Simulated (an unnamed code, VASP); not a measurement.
**GaGeTe: VASP beside the unnamed code**

Wanted: the spread between two codes on one cell, functional and k mesh. The structure shown is the start of the unnamed-code relaxation below; VASP solves that cell, so the two are compared at the walk's first step.

Main program and level: unnamed-code development build; plane waves, with VASP 6.6.1 beside it; PBE with D3(BJ).

## 1. The structure

The cell holds 6 atoms: 2 Te, 2 Ga and 2 Ge. Its edges and angles: a = 4.072 Å, b = 4.072 Å, c = 43.600 Å, α = 90.0°, β = 90.0°, γ = 120.0°. It derives from GaGeTe. Vacuum lies along c.

## 2. The unnamed code: relaxation, PBE with D3(BJ)

The unnamed code runs on its PAW soft_1 files.

The two programs are compared at the cell with which this relaxation starts, whose forces are those of its first step.

Contents of input.yaml:

```yaml
crystal:
  lattice:
    - [4.0721650926, 0.0, 0.0]
    - [-2.0360825463, 3.5265984186, 0.0]
    - [0.0, 0.0, 43.6]
  atoms:
    - { symbol: Te, position: [0.88636492, 0.77272983, 0.4061347662] }
    - { symbol: Ga, position: [0.21969825, 0.4393965, 0.434958426] }
    - { symbol: Ge, position: [0.21969825, 0.4393965, 0.4908340382] }
    - { symbol: Ge, position: [0.55303158, 0.10606317, 0.5091659618] }
    - { symbol: Ga, position: [0.55303158, 0.10606317, 0.565041574] }
    - { symbol: Te, position: [0.88636492, 0.77272983, 0.5938652338] }
  periodic: [true, true, false]
kpoints:
  mp_grid: { grid: [6, 6, 1] }
hamiltonian:
  xc: pbe
  dispersion: d3bj
  pseudopotentials: { kind: paw, paw: { folder: soft_1 } }
scf:
  occupations: { method: fermi_dirac, width: 0.02 }
relax:
  f_tol: 0.01
  max_steps: 100
  cell: {}
```

On the command line:

```bash
> dft run input.yaml --threads 4 --pin off --max-ram 17510MiB --backend cpu --events-out ev --progress --plain --runs-dir out
```

Numbers of over 12 decimals in the logs are rounded to 6 here.

Output:

```text
Engine: dft (development build), aarch64-unknown-linux-gnu
Pseudopotentials: kind: paw
Pseudopotential: Te, paw, valence charge 16, recommended cutoff 420 eV (normal), soft_1/Te.paw
Pseudopotential: Ga, paw, valence charge 13, recommended cutoff 420 eV (normal), soft_1/Ga.paw
Pseudopotential: Ge, paw, valence charge 14, recommended cutoff 420 eV (normal), soft_1/Ge.paw
Functional definition: PBE
  parameter kappa = 0.804
  parameter beta = 0.066725
  exchange = pbe_x(kappa = kappa, mu = beta*pi^2/3)
  correlation = pbe_c(beta = beta)
Crystal: 6 atoms, lattice volume = 626.135 Å³
Basis set: ecut = 420 eV, 12205 PW (Γ), exchange–correlation on 60×60×600 points (8 copies of the dense FFT grid, shifted against one another)
Bands: 52, of which v1, the nominal top of the filled ones, is band 43 counted from 1 (42 counted from 0)
Symmetry: 12 space group operations
Space group: P-3m1 (ITA 164), of the structure as read, at distance tolerance 8.6e-5 Å
k-points: 7 of 36
Non-local potential: Te, projectors of the file, l = 0: 2, l = 1: 2, l = 2: 2, l = 3: 1
Non-local potential: Ga, projectors of the file, l = 0: 2, l = 1: 2, l = 2: 3, l = 3: 1
Non-local potential: Ge, projectors of the file, l = 0: 2, l = 1: 2, l = 2: 3, l = 3: 1
PAW form: soft (Blöchl's): semilocal exchange-correlation on the pseudo side does not see the compensation charge
PAW one-centre angular grid: Te, 590 points (default); XC on 64 Gauss nodes
PAW one-centre angular grid: Ga, 590 points (default); XC on 64 Gauss nodes
PAW one-centre angular grid: Ge, 590 points (default); XC on 64 Gauss nodes
Initial density: superposition of atomic densities (neutral atoms: chi_scale 0, normalization atom)
Initial wavefunctions: pseudopotential atomic-orbital guess
Functional: x = pbe(κ = 0.804, μ = 0.219515), c = pbe(β = 0.066725)
iter 1 solved again at ethr=2.06e-3 eV; its pass at ethr=1.00e-1 eV (dr2=1.77e0 eV) is discarded
SCF iter   1: F=—  HF=-30119.291307 eV  |F-HF|=—  |Δ(HF+E_count)|=         —  Δρ=1.53e-2  dr2=1.77e0  ethr=4.54e-5 (applied; sched 2.06e-3)  ⟨swp⟩=2.3  Hψ=2821  notcnv=0
PPCG with updated residuals, in single precision, makes this SCF's iterations, and the Davidson solver those that may end it; pin scf.eigensolver.kind: davidson to have it make every one
preconditioner: auto → Resta (q_TF=auto, 1.960 Å⁻¹)  ε∞=1.6  [insulator: Δε(μ)=0.492 eV  Ē_g=12.636 eV  σ=0.020 eV  W_gap=1.00  n_scr=92 (ndim 8)  ℏωp=10.1 eV  f_vac=0.720  D(μ)=0.00/eV (n_scr^D=0)  ε∞_Penn≈1.6  vacuum switching on, ρ_ref=1.2e-2 e/Å³]
SCF iter   2: F=—  HF=-30119.180140 eV  |F-HF|=—  |Δ(HF+E_count)|=   1.11e-1  Δρ=8.76e-3  dr2=9.37e-1  ethr=2.06e-3  ⟨swp⟩=2.9  Hψ=1022  notcnv=0
SCF iter   3: F=—  HF=-30119.174517 eV  |F-HF|=—  |Δ(HF+E_count)|=   5.62e-3  Δρ=5.44e-3  dr2=7.73e-1  ethr=1.09e-3  ⟨swp⟩=3.1  Hψ=1061  notcnv=0
SCF iter   4: F=—  HF=-30119.086074 eV  |F-HF|=—  |Δ(HF+E_count)|=   8.84e-2  Δρ=1.09e-3  dr2=1.22e-2  ethr=8.98e-4  ⟨swp⟩=2.7  Hψ=978  notcnv=0
SCF iter   5: F=—  HF=-30119.086388 eV  |F-HF|=—  |Δ(HF+E_count)|=   3.14e-4  Δρ=4.44e-4  dr2=8.34e-4  ethr=1.41e-5  ⟨swp⟩=3.1  Hψ=1220  notcnv=0
SCF iter   6: F=—  HF=-30119.086906 eV  |F-HF|=—  |Δ(HF+E_count)|=   5.18e-4  Δρ=1.33e-4  dr2=7.65e-5  ethr=9.70e-7  ⟨swp⟩=3.0  Hψ=1072  notcnv=0
SCF iter   7: F=—  HF=-30119.087034 eV  |F-HF|=—  |Δ(HF+E_count)|=   1.29e-4  Δρ=2.56e-5  dr2=4.80e-6  ethr=8.89e-8  ⟨swp⟩=3.0  Hψ=1136  notcnv=0
SCF iter   8: F=—  HF=-30119.087044 eV  |F-HF|=—  |Δ(HF+E_count)|=   9.38e-6  Δρ=5.39e-6  dr2=3.46e-7  ethr=5.58e-9  ⟨swp⟩=3.0  Hψ=1184  notcnv=0
iter 9 solved again at ethr=2.76e-11 eV; its pass at ethr=4.03e-10 eV (dr2=2.37e-8 eV) is discarded
SCF iter   9: F=-30119.087044 eV  HF=-30119.087044 eV  |F-HF|=3.38e-8  |Δ(HF+E_count)|=   1.45e-7  Δρ=1.57e-6  dr2=2.40e-8  ethr=2.76e-11  ⟨swp⟩=2.0  Hψ=1828  notcnv=0
SCF 1 converged in 9 iterations: F = -30119.087044 eV  dr2 = 2.40e-8
  Residual-converged pass: ⟨swp⟩=3.1  Hψ=876  notcnv=0  max |occ|·‖R‖ = 6.4e-6 eV (tolerance 6.7e-6 eV)  dr2=2.42e-8  dr2_onsite=1.37e-9  max |Δocc| = 4.4e-16
  greatest PAW one-centre occupation: 0.998 electrons in one spin orbital (limit 2), on the Ge atom at site 3 (counted from 0), in its partial waves of l = 2
relax step   1: F+E_penalty+E_count = -30119.08704377 eV  Δ(F+E_penalty+E_count) = +0.000e0 eV  max|allowed force component| = 1.170e-1 eV/Å  Δτ_max = 0.0000 Å  P = +0.288 N/m  Ω = 626.135 Å³  fix = [c, alpha, beta]  reactions: c +0.000 N/m  (9 SCF iters, dr2 threshold 1.00e-7 eV, accepted)
[...]
relax step   2: F+E_penalty+E_count = -30119.08372741 eV  Δ(F+E_penalty+E_count) = +3.316e-3 eV  max|allowed force component| = 1.950e-1 eV/Å  Δτ_max = 0.0605 Å  P = -0.291 N/m  Ω = 624.985 Å³  energy of the carried Pulay correction = +5.498e-5 eV  fix = [c, alpha, beta]  (7 SCF iters, dr2 threshold 1.00e-7 eV, rejected (line search))
[...]
relax step   3: F+E_penalty+E_count = -30119.08961505 eV  Δ(F+E_penalty+E_count) = -2.571e-3 eV  max|allowed force component| = 8.376e-3 eV/Å  Δτ_max = 0.0268 Å  P = +0.015 N/m  Ω = 626.120 Å³  energy of the carried Pulay correction = +7.316e-7 eV  fix = [c, alpha, beta]  reactions: c +0.000 N/m  (10 SCF iters, accepted)
[...]
relax step   4: F+E_penalty+E_count = -30119.08961351 eV  Δ(F+E_penalty+E_count) = +1.539e-6 eV  max|allowed force component| = 8.375e-3 eV/Å  Δτ_max = 0.0000 Å  P = +0.015 N/m  Ω = 626.120 Å³  fix = [c, alpha, beta]  reactions: c +0.000 N/m  stress off target by 1.52e-2 N/m on what of the cell is left free  SCF on the basis re-selected at this cell (its energy is not comparable with the rows above)  (5 SCF iters)
basis re-selected at this cell: Δ(F+E_penalty+E_count) = +1.539e-6 eV, ΔP = -0.000 N/m vs the last step (what re-selecting the basis moved, of the pressure what is left beyond the Pulay correction that the steps carried, after the strain that the cell walked since its last selection, with what the two solves' SCF thresholds leave and, on support functions, any second-order correction that the steps lacked; it is no m [...]
SCF converged after 5 iterations
Free energy (F): -30119.089614 eV
Harris-Foulkes:  -30119.089614 eV  (|F-HF|=1.78e-10)
Internal energy: -30119.089614 eV  (E = F + TS)
E sigma→0 (E₀):  -30119.089614 eV
Fermi energy:    -4.565515 eV
--- Per-component energies (eV) ---
  E_band       = -2054.713510
  E_kinetic    = 751.902714
  E_local      = -357811.646122  (includes V_loc(G=0)·N_el)
  E_nonlocal   = 379.887003
  E_hartree    = 178627.736480
  E_xc         = -513.268704
  E_vxc        = -443.684366  (∫ρ·V_xc dr)
  E_paw        = -17350.841394  (= ΣΔE_a)
  E_vpaw       = -2186.645112  (= ΣTr[D̂ρ^β])
  E_aug_tail   = -0.000187  (compensation charges beyond the density's cutoff)
  E_ewald      = 165798.678330
  E_disp       = -1.537733  (pairwise vdW)
  E_smearing   = -0.000000  (= −TS)
  E_closure    = 0.000000  (closes the sum)
  Σ components = -30119.089614   (vs F -30119.089614, Δ=0.00e0)
--- Forces (eV/Å), atoms counted from 1 ---
  atom   1  Te     0.00000000    -0.00000000     0.00015339
  atom   2  Ga     0.00000000    -0.00000000    -0.00577281
  atom   3  Ge     0.00000000    -0.00000000     0.00837505
  atom   4  Ge     0.00000000     0.00000000    -0.00837505
  atom   5  Ga     0.00000000     0.00000000     0.00577281
  atom   6  Te     0.00000000     0.00000000    -0.00015339
  max |Σ_I F_I| component (acoustic sum rule): 1.27e-17 eV/Å
--- 2D stress c σ (N/m, compression-positive) ---
        0.015228       0.000000       0.000000
        0.000000       0.015228       0.000000
        0.000000       0.000000       0.000000
  P = ½ c Tr σ = 0.0152 N/m
fft plans: ranked — 0 lengths (probe disabled); 5 noted on the structural route
--- Relaxed structure (3 steps of the walk, 2 accepted, 1 SCFs on fresh bases) ---
  F+E_penalty+E_count = -30119.08961351 eV   max|allowed force component| = 8.375e-3 eV/Å   (the final SCF, on the basis selected at the relaxed cell)
  cell:  # Å, volume = 626.1195 Å³
    - [4.072115, 0.0, 0]
    - [-2.036058, 3.526555, 0]
    - [0, 0, 43.6]
  atoms:
    - { symbol: Te, position: [0.886365, 0.772730, 0.405520] }
    - { symbol: Ga, position: [0.219698, 0.439396, 0.434762] }
    - { symbol: Ge, position: [0.219698, 0.439396, 0.490786] }
    - { symbol: Ge, position: [0.553032, 0.106063, 0.509214] }
    - { symbol: Ga, position: [0.553032, 0.106063, 0.565238] }
    - { symbol: Te, position: [0.886365, 0.772730, 0.594480] }
```

It took 20 s on 4 threads of Arm Neoverse V1, shared host; peak memory 1.2 GiB.

## 3. VASP: single point, PBE with D3(BJ), start cell

The same cell, functional, mesh and smearing now go to VASP, with its own data sets.

Lines of VASP's logs that name or quote its potential files are left out.

Contents of INCAR:

```
SYSTEM = GaGeTe
PREC = Accurate
ENCUT = 410
EDIFF = 1E-06
NELM = 120
ISMEAR = -1
SIGMA = 0.02
LREAL = .FALSE.
ALGO = Normal
GGA = PE
IVDW = 12
NBANDS = 40
LORBIT = 11
LWAVE = .FALSE.
LCHARG = .FALSE.
ISIF = 2
LDIPOL = .TRUE.
IDIPOL = 3
DIPOL = 0.5 0.5 0.5
LVHAR = .TRUE.
LASPH = .TRUE.
GGA_COMPAT = .FALSE.
NELMDL = -8
KPAR = 2
```

Contents of POSCAR:

```
GaGeTe
1.0
    4.0721650000      0.0000000000      0.0000000000
   -2.0360830000      3.5265980000      0.0000000000
    0.0000000000      0.0000000000     43.6000000000
Te Ga Ge
2 2 2
Direct
    0.8863652074      0.7727299794      0.4061347706
    0.8863652074      0.7727299794      0.5938652294
    0.2196983297      0.4393965516      0.4349584174
    0.5530316977      0.1060631237      0.5650415826
    0.2196983297      0.4393965516      0.4908340367
    0.5530316977      0.1060631237      0.5091659633
```

Contents of KPOINTS:

```
Automatic mesh
0
Gamma
6 6 1
0 0 0
```

Potentials, in the order of the species: Te, Ga_d and Ge_d (PBE family, release 64).

On the command line:

```bash
> mpirun -np 2 vasp_std
```

Output:

```text
[banner, memory and clock lines left out]
running    2 mpi-ranks, on    1 nodes
 distrk:  each k-point on    1 cores,    2 groups
 distr:  one band on    1 cores,    1 groups

 POSCAR found type information on POSCAR TeGaGe
 POSCAR found :  3 types and       6 ions
 LDA part: xc-table for (Slater+PW92), standard interpolation
 POSCAR, INCAR and KPOINTS ok, starting setup
 FFT: planning ... GRIDC
 FFT: planning ... GRID_SOFT
 FFT: planning ... GRID
 WAVECAR not read
 entering main loop
       N       E                     dE             d eps       ncg     rms          rms(c)
DAV:   1     0.445086282035E+03    0.44509E+03   -0.27531E+04   704   0.147E+03
DAV:   2     0.331533142007E+02   -0.41193E+03   -0.40165E+03   744   0.326E+02
DAV:   3    -0.202247157778E+02   -0.53378E+02   -0.52987E+02   792   0.135E+02
DAV:   4    -0.227172324968E+02   -0.24925E+01   -0.24832E+01   720   0.343E+01
DAV:   5    -0.228322373296E+02   -0.11500E+00   -0.11499E+00   824   0.630E+00
DAV:   6    -0.228355442161E+02   -0.33069E-02   -0.33067E-02   848   0.932E-01
DAV:   7    -0.228356401158E+02   -0.95900E-04   -0.95899E-04   840   0.159E-01
DAV:   8    -0.228356450274E+02   -0.49116E-05   -0.49109E-05   824   0.339E-02    0.821E+00
DAV:   9    -0.225780482300E+02    0.25760E+00   -0.30331E-01   776   0.517E+00    0.478E+00
DAV:  10    -0.225089041665E+02    0.69144E-01   -0.44409E-01   664   0.387E+00    0.692E-01
DAV:  11    -0.225139882609E+02   -0.50841E-02   -0.11653E-01   680   0.258E+00    0.419E-01
DAV:  12    -0.225148394196E+02   -0.85116E-03   -0.75862E-03   688   0.776E-01    0.228E-01
DAV:  13    -0.225147405399E+02    0.98880E-04   -0.29809E-03   688   0.345E-01    0.631E-02
DAV:  14    -0.225148451271E+02   -0.10459E-03   -0.92625E-04   712   0.153E-01    0.335E-02
[...]
DAV:  19    -0.225151533710E+02   -0.65094E-04   -0.69046E-06   456   0.155E-02    0.918E-03
DAV:  20    -0.225151846964E+02   -0.31325E-04   -0.21389E-06   464   0.921E-03    0.193E-03
DAV:  21    -0.225151982054E+02   -0.13509E-04   -0.88348E-07   448   0.516E-03    0.207E-03
DAV:  22    -0.225152069127E+02   -0.87074E-05   -0.34299E-07   416   0.302E-03    0.447E-04
DAV:  23    -0.225152136722E+02   -0.67595E-05   -0.14678E-07   408   0.158E-03    0.403E-04
DAV:  24    -0.225152167644E+02   -0.30922E-05   -0.63231E-08   416   0.126E-03    0.140E-04
DAV:  25    -0.225152188544E+02   -0.20900E-05   -0.49644E-08   400   0.814E-04    0.915E-05
DAV:  26    -0.225152195651E+02   -0.71068E-06   -0.96307E-09   408   0.662E-04
   1 F= -.24059855E+02 E0= -.24059855E+02  d E =-.154193E-10
```

From OUTCAR (step 3):

```text
ion  position               nearest neighbor table
   1  0.886  0.773  0.406-   3 2.67   3 2.67   3 2.67
   2  0.886  0.773  0.594-   4 2.67   4 2.67   4 2.67
   3  0.220  0.439  0.435-   5 2.44   1 2.67   1 2.67   1 2.67
   4  0.553  0.106  0.565-   6 2.44   2 2.67   2 2.67   2 2.67
   5  0.220  0.439  0.491-   3 2.44   6 2.48   6 2.48   6 2.48
   6  0.553  0.106  0.509-   4 2.44   5 2.48   5 2.48   5 2.48

  LATTYP: Found a hexagonal cell.
 ALAT       =     4.0721650000
 C/A-ratio  =    10.7068353075

 Subroutine GETGRP returns: Found 12 space group operations
 (whereof  2 operations were pure point group operations)

The static configuration has the point symmetry C_1h.
 The point group associated with its full space group is D_3d.

 Found      7 irreducible k-points:

   k-points           NKPTS =      7   k-points in BZ     NKDIM =      7   number of bands    NBANDS=     40

   dimension x,y,z NGX =    28 NGY =   28 NGZ =  288
   dimension x,y,z NGXF=    56 NGYF=   56 NGZF=  576

   ENCUT  =  410.0 eV  30.13 Ry    5.49 a.u.   6.72  6.72 71.98*2*pi/ulx,y,z

   NELECT =      66.0000    total number of electrons

 k-points in reciprocal lattice and weights: Automatic mesh
   0.00000000  0.00000000  0.00000000       0.028
   0.16666667  0.00000000  0.00000000       0.167
   0.33333333 -0.00000000  0.00000000       0.167
   0.50000000 -0.00000000  0.00000000       0.083
   0.16666667  0.16666667  0.00000000       0.167
   0.33333333  0.16666667  0.00000000       0.333
   0.33333333  0.33333333  0.00000000       0.056

 dipolmoment           0.000000      0.000000     -0.000001 electrons x Angstroem

 average (electrostatic) potential at core
       1 -96.6426       2 -96.6426       3 -72.8210       4 -72.8210       5 -81.1893
       6 -81.1893

 E-fermi :  -2.1744

 k-point     1 :       0.0000    0.0000    0.0000
  band No.  band energies     occupation
    ...
     29      -3.1701      2.00000
     30      -3.1701      2.00000
     31      -2.6486      2.00000
     32      -2.6486      2.00000
     33      -2.6102      2.00000
     34      -1.6565      0.00000
     35      -1.0894      0.00000
     36      -0.4662      0.00000
     37       0.6618      0.00000
     38       0.6618      0.00000
    ...

 k-point     2 :       0.1667    0.0000    0.0000
  band No.  band energies     occupation
    ...
     29      -3.9782      2.00000
     30      -3.7590      2.00000
     31      -3.5954      2.00000
     32      -3.0516      2.00000
     33      -2.6649      2.00000
     34      -0.5971      0.00000
     35      -0.1916      0.00000
     36       0.1405      0.00000
     37       0.7400      0.00000
     38       1.2147      0.00000
    ...

 k-point     3 :       0.3333   -0.0000    0.0000
  band No.  band energies     occupation
    ...
     29      -4.4510      2.00000
     30      -4.2809      2.00000
     31      -4.2324      2.00000
     32      -3.6758      2.00000
     33      -3.3273      2.00000
     34      -1.1476      0.00000
     35      -0.6413      0.00000
     36      -0.2484      0.00000
     37       0.1916      0.00000
     38       1.5132      0.00000
    ...

 Edisp (eV)   -1.54464

  Total       0.09909     0.09909     0.43355    -0.00000     0.00000    -0.00000
  in kB       0.25355     0.25355     1.10938    -0.00000     0.00000    -0.00000
  external pressure =        0.54 kB  Pullay stress =        0.00 kB

  energy-cutoff  :      410.00
  volume of cell :      626.13
      direct lattice vectors                 reciprocal lattice vectors
     4.072165000  0.000000000  0.000000000     0.245569617  0.141779733  0.000000000
    -2.036083000  3.526598000  0.000000000     0.000000000  0.283559396  0.000000000
     0.000000000  0.000000000 43.600000000     0.000000000  0.000000000  0.022935780

 POSITION                                       TOTAL-FORCE (eV/Angst)
 -----------------------------------------------------------------------------------
      2.03608      2.72511     17.70748        -0.000000     -0.000000     -0.138552
      2.03608      2.72511     25.89252        -0.000000      0.000000      0.138552
     -0.00000      1.54958     18.96419        -0.000000      0.000000      0.079936
      2.03608      0.37404     24.63581         0.000000     -0.000000     -0.079936
     -0.00000      1.54958     21.40036         0.000000     -0.000000      0.031841
      2.03608      0.37404     22.19964         0.000000      0.000000     -0.031841
 -----------------------------------------------------------------------------------
    total drift:                                0.000084      0.001513     -0.000602

  FREE ENERGIE OF THE ION-ELECTRON SYSTEM (eV)
  ---------------------------------------------------
  free  energy   TOTEN  =       -24.0598550247 eV

  energy  without entropy=      -24.0598550247  energy(sigma->0) =      -24.05985502

 vacuum level on the upper side and lower side of the slab         2.429         2.429

 total charge
# of ion       s       p       d       tot
------------------------------------------
    1        1.376   2.017   0.028   3.421
    2        1.376   2.017   0.028   3.421
    3        0.914   0.730   9.977  11.621
    4        0.914   0.730   9.977  11.621
    5        1.126   1.243  10.014  12.384
    6        1.126   1.243  10.014  12.384
--------------------------------------------------
tot          6.834   7.980  40.037  54.852

[... 3 further parts left out ...]
```

## 4. Comparison

Known differences besides the potentials themselves: the unnamed code cuts the interaction across the vacuum, VASP repeats the sheet with a dipole correction (LDIPOL); the data sets hold 86 valence electrons in the unnamed code (on its PAW soft_1 files) and 66 in VASP; the cutoff is 420 eV in the unnamed code and 410 eV in VASP. Total energies have different zeros and are not compared.

Forces (eV/Å; atoms numbered as in POSCAR):

```tsv
atom	unnamed code x, y, z	VASP x, y, z
Te1	0.000, 0.000, -0.117	0.000, 0.000, -0.139
Te2	0.000, 0.000, 0.117	0.000, 0.000, 0.139
Ga3	0.000, 0.000, 0.062	0.000, 0.000, 0.080
Ga4	0.000, 0.000, -0.062	0.000, 0.000, -0.080
Ge5	0.000, 0.000, 0.027	0.000, 0.000, 0.032
Ge6	0.000, 0.000, -0.027	0.000, 0.000, -0.032
```

The forces differ by 9.4 meV/Å r.m.s., which is 17.4 % of the r.m.s. force of 0.054 eV/Å (both taken over all components). Where the cell holds vacuum, a pressure given here is an average over it and none of the material.

## 5. Summary of results

```yaml
r_m_s_force_difference_single_point_pbe_with_d3_bj_start_cell: 9.4 meV/Å
```

The r.m.s. force difference is 9.4 meV/Å (single point, PBE with D3(BJ), start cell), within the 12 meV/Å picked in this series as the mark of a large difference. The data sets hold unlike numbers of valence electrons (86 in the unnamed code and 66 in VASP), so part of the differences may come from the potentials. Such differences can come from data sets, numerical settings and the points named under the comparisons, not from the functional's error against experiment.

[Lines on the potential files, build, host, timing and source positions are cut from VASP's logs without a mark.]

[Logs are printed without paths, hosts, clocks, repeated set-up lines and the standing remarks that a program may print on its own settings, such as how far it seeks lower states.]

[Hosts, paths, dates, database ids (printed as entryN), source tags and the programs' standing remarks are cut or masked in the printed files.]

[VASP runs that did not converge can be left out without a line of their own.]
